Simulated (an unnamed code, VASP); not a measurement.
# TaC in two plane-wave programs

Aim: how closely do two programs agree when they are given the same cell, functional and k mesh? The cell is taken from a series of runs on this material, whose earlier steps may have relaxed, scaled, displaced or heated it; both programs get it as it stands.

Program: the unnamed code. Level of theory: plane waves, with VASP 6.6.1 beside it; PBEsol. Results are calculated unless marked as measured.

## (1) The starting structure

The structure is orthorhombic, space group Immm (No. 71). The conventional cell has a = 3.076 Å, b = 3.165 Å, c = 4.446 Å, α = 90.00°, β = 90.00°, γ = 90.00°. Nearest to C lie 6 Ta at 2.21 to 2.22 Å. Nearest to Ta lie 6 C at 2.21 to 2.22 Å. Farther neighbours are not listed.

## (2) the unnamed code: zone-centre phonons, PBEsol

The unnamed code runs on its PAW soft_1 files.

Second derivatives magnify differences that forces hide, and they need a tight electronic threshold.

input.yaml

```yaml
crystal:
  lattice:
    - [-0.0313349169, 2.2067011029, 2.2230898458]
    - [2.2067011029, -0.0313349169, 2.2230898458]
    - [2.175366186, 2.175366186, 0.0]
  atoms:
    - { symbol: C, position: [0.5, 0.5, 0.5] }
    - { symbol: Ta, position: [0.0, 0.0, 0.0] }
kpoints:
  mp_grid: { grid: [16, 16, 16] }
hamiltonian:
  xc: pbesol
  pseudopotentials: { kind: paw, paw: { folder: soft_1 }, xc_functional: pbe }
scf:
  occupations: { method: methfessel_paxton, width: 0.2 }
output:
  eigenvalues: true
phonons:
  method: dfpt
```

The run is started by

```
$ dft run input.yaml --threads 4 --pin off --max-ram 10240MiB --backend cpu --events-out ev --progress --plain --runs-dir out
```

Numbers of over 12 decimals in the logs are rounded to 6 here.

Output:

```text
zone centre: on kpoints.mp_grid the ground state, and the responses unless they are solved on pairs of k-points, stand on 1098 of the mesh's 4096 k-points, reduced under 4 symmetry operations, with k and −k counted as one. Each operation leaves every solved displacement unchanged or reverses it
Engine: dft, x86_64-unknown-linux-gnu
Pseudopotentials: kind: paw
Pseudopotential: C, paw, valence charge 4, recommended cutoff 420 eV (normal), soft_1/C.paw
Pseudopotential: Ta, paw, valence charge 13, recommended cutoff 420 eV (normal), soft_1/Ta.paw
Functional definition: PBEsol
  exchange = pbesol_x
  correlation = pbesol_c
Crystal: 2 atoms, lattice volume = 21.646 Å³
Basis set: ecut = 420 eV, 411 PW (Γ), exchange–correlation on 48×48×48 points (8 copies of the dense FFT grid, shifted against one another)
Bands: 13, of which v1, the nominal top of the filled ones, is band 9 counted from 1 (8 counted from 0)
Symmetry: 8 space group operations
k-points: 1098 of 4096 (irreducible under 4 space group operations)
Non-local potential: C, projectors of the file, l = 0: 2, l = 1: 2, l = 2: 1
Non-local potential: Ta, projectors of the file, l = 0: 3, l = 1: 2, l = 2: 2, l = 3: 1
PAW form: soft (Blöchl's): semilocal exchange-correlation on the pseudo side does not see the compensation charge
PAW frozen core: C, regenerated for the run's functional, and the local potential with it (the file was generated under x = pbe(κ = 0.804, μ = 0.219515), c = pbe(β = 0.066725))
PAW frozen core: Ta, regenerated for the run's functional, and the local potential with it (the file was generated under x = pbe(κ = 0.804, μ = 0.219515), c = pbe(β = 0.066725))
PAW one-centre angular grid: C, 110 points (default); XC on 64 Gauss nodes
PAW one-centre angular grid: Ta, 590 points (default); XC on 64 Gauss nodes
Initial density: superposition of atomic densities (chi_scale 0.1, normalization cell, long waves kept (reshape's long-wave potential 0.00 eV rms))
Initial wavefunctions: pseudopotential atomic-orbital guess
Functional: x = pbesol(κ = 0.804, μ = 0.123457), c = pbesol(β = 0.046)
SCF iter   1: F=—  HF=-10056.300068 eV  |F-HF|=—  |Δ(HF+E_count)|=         —  Δρ=1.05e-1  dr2=3.30e0  ethr=3.10e-3  ⟨swp⟩=5.0  Hψ=154431  notcnv=0  defer=2
automatic band count: the SCF goes on with 17 bands, as 13 were too few: they end inside the smearing window of the response
preconditioner: auto → none  [metal: Δε(μ)=0.005 eV  Ē_g=15.457 eV  σ=0.200 eV  W_gap=0.02  n_scr=8 (ndim 8)  ℏωp=23.9 eV  f_vac=0.000  D(μ)=0.64/eV (n_scr^D=0)  sad-step TF]
SCF iter   2: F=—  HF=-10055.941708 eV  |F-HF|=—  |Δ(HF+E_count)|=   3.58e-1  S|Δr|=    0.00e0  Δρ=7.87e-2  dr2=1.89e0  ethr=3.10e-3  ⟨swp⟩=1.3  Hψ=27870  notcnv=0  defer=442
SCF iter   3: F=—  HF=-10055.478512 eV  |F-HF|=—  |Δ(HF+E_count)|=   4.63e-1  S|Δr|=    0.00e0  Δρ=2.02e-2  dr2=1.20e-1  ethr=3.10e-3  ⟨swp⟩=2.0  Hψ=25936  notcnv=0  defer=442
SCF iter   4: F=—  HF=-10055.447120 eV  |F-HF|=—  |Δ(HF+E_count)|=   3.14e-2  S|Δr|=    0.00e0  Δρ=7.61e-4  dr2=7.20e-5  ethr=7.09e-4  ⟨swp⟩=1.1  Hψ=26915  notcnv=0  defer=2816
SCF iter   5: F=—  HF=-10055.447156 eV  |F-HF|=—  |Δ(HF+E_count)|=   3.55e-5  S|Δr|=    0.00e0  Δρ=1.04e-4  dr2=7.84e-7  ethr=4.23e-7  ⟨swp⟩=2.2  Hψ=22087  notcnv=0  defer=2871
SCF iter   6: F=—  HF=-10055.447156 eV  |F-HF|=—  |Δ(HF+E_count)|=   1.20e-7  S|Δr|=    0.00e0  Δρ=1.56e-5  dr2=2.36e-8  ethr=4.61e-9  ⟨swp⟩=2.6  Hψ=24695  notcnv=0  defer=3010
SCF iter   7: F=—  HF=-10055.447156 eV  |F-HF|=—  |Δ(HF+E_count)|=  3.64e-10  S|Δr|=    0.00e0  Δρ=2.65e-6  dr2=9.78e-10  ethr=1.39e-10  ⟨swp⟩=2.4  Hψ=24264  notcnv=0  defer=3010
SCF iter   8: F=-10055.447156 eV  HF=-10055.447156 eV  |F-HF|=1.82e-12  |Δ(HF+E_count)|=  5.46e-12  S|Δr|=    0.00e0  Δρ=2.45e-7  dr2=6.13e-12  ethr=1.00e-12  ⟨swp⟩=9.9  Hψ=98019  notcnv=0
SCF 1 converged in 8 iterations: F = -10055.447156 eV  dr2 = 6.13e-12
  greatest PAW one-centre occupation: 0.999 electrons in one spin orbital (limit 2), on the Ta atom at site 1 (counted from 0), in its partial waves of l = 0
DFPT response loops at Γ: preconditioner auto → Kerker (q_TF=auto, 2.621 Å⁻¹) (partly filled bands, converged f_vac=0.000); β = 1.00, the filter's whole step (`scf.mixing.beta` (0.50) is not read by the response loops under this deck's `scf.mixing.preconditioner`; to damp them name `kerker` or `kerker_dos`, under which they read `scf.mixing.beta`, and type it under 1.00, their step now; both keys bind the ground state too); Broyden in place of MSR1
SCF converged after 8 iterations
Stability not checked: this state was not tested for a lower state beside it, because cold or Methfessel-Paxton smearing, or corrected tetrahedra, fill the levels in a way that the test cannot read (fill_not_monotonic; see scf.lower_state_search)
Free energy (F): -10055.447156 eV
Harris-Foulkes:  -10055.447156 eV  (|F-HF|=1.82e-12)
Internal energy: -10055.449779 eV  (E = F + TS)
E sigma→0 (E₀):  -10055.447811 eV
Entropy (-TS):   0.002623 eV (1.312 meV/atom)
Fermi energy:    20.197563 eV
Step filling:    the computed levels leave a gap of 0.0120 eV = 0.1 smearing widths at the electron count; against every level under it full and every level over it empty, smearing changes F+E_penalty+E_count by +0.833 meV and its σ→0 estimate by +0.177 meV
--- Per-component energies (eV) ---
  E_band       = -60.504141
  E_kinetic    = 481.628235
  E_local      = -534.797949  (includes V_loc(G=0)·N_el)
  E_nonlocal   = 15.103861
  E_hartree    = 192.059601
  E_xc         = -367.359059
  E_vxc        = -293.687284  (∫ρ·V_xc dr)
  E_paw        = -8277.504846  (= ΣΔE_a)
  E_vpaw       = -112.870329  (= ΣTr[D̂ρ^β])
  E_aug_tail   = 0.000120  (compensation charges beyond the density's cutoff)
  E_ewald      = -1564.814556
  E_core_change = 0.234813  (= ΣΔE_core)
  E_smearing   = 0.002623  (= −TS)
  E_closure    = 0.000000  (closes the sum)
  Σ components = -10055.447156   (vs F -10055.447156, Δ=0.00e0)
--- Band table (eV; the first three rows and the last of 1098) ---
  k-point 0: bands = [... 5 lower, 18.6398, 18.7462, 19.0815, 19.6447, 19.7030, 19.8684, 20.8487, 20.9557, ... 4 higher]
  k-point 1: bands = [... 5 lower, 18.3412, 18.4380, 18.6434, 19.2240, 19.3317, 20.1676, 21.7358, 21.8060, ... 4 higher]
  k-point 2: bands = [... 5 lower, 17.3101, 17.5843, 17.7433, 19.3501, 19.5069, 20.5520, 23.1199, 23.2070, ... 4 higher]
  k-point 1097: bands = [... 5 lower, 15.5207, 15.5477, 18.3414, 18.6733, 22.9311, 24.4650, 24.4686, 27.2575, ... 4 higher]
--- Phonons (Γ-DFPT): 4 representative perturbations + reference, on 1098 of 4096 k-points (Σ response iterations 12) ---
  k mesh reduced under 4 symmetry operations, with k and −k counted as one. Each operation leaves every solved displacement unchanged or reverses it
  ASR residual: 9.236e-5 → 0.000e0 eV/Å²; symmetrization residual: 2.170e-7 eV/Å²
  ASR residual per site (eV/Å²): 9.24e-5 6.62e-5
  Γ frequencies (cm⁻¹): 0.00 0.00 0.00 556.56 581.37 588.17
  non-analytic LO–TO correction: not included (Born effective charges unavailable; polar crystals: no LO–TO splitting at Γ)
```

Elapsed: 96 s, on 4 threads of Intel Xeon at 2.50GHz (Skylake/Cascade Lake), shared host; peak memory 1.2 GiB.

(Continued in part 2 of 2.)

[Lines on the potential files, build, host, timing and source positions are cut from VASP's logs without a mark.]

[Logs are printed without paths, hosts, clocks, repeated set-up lines and the standing remarks that a program may print on its own settings, such as how far it seeks lower states.]

[Hosts, paths, dates, database ids (printed as entryN), source tags and the programs' standing remarks are cut or masked in the printed files.]

[VASP runs that did not converge can be left out without a line of their own.]
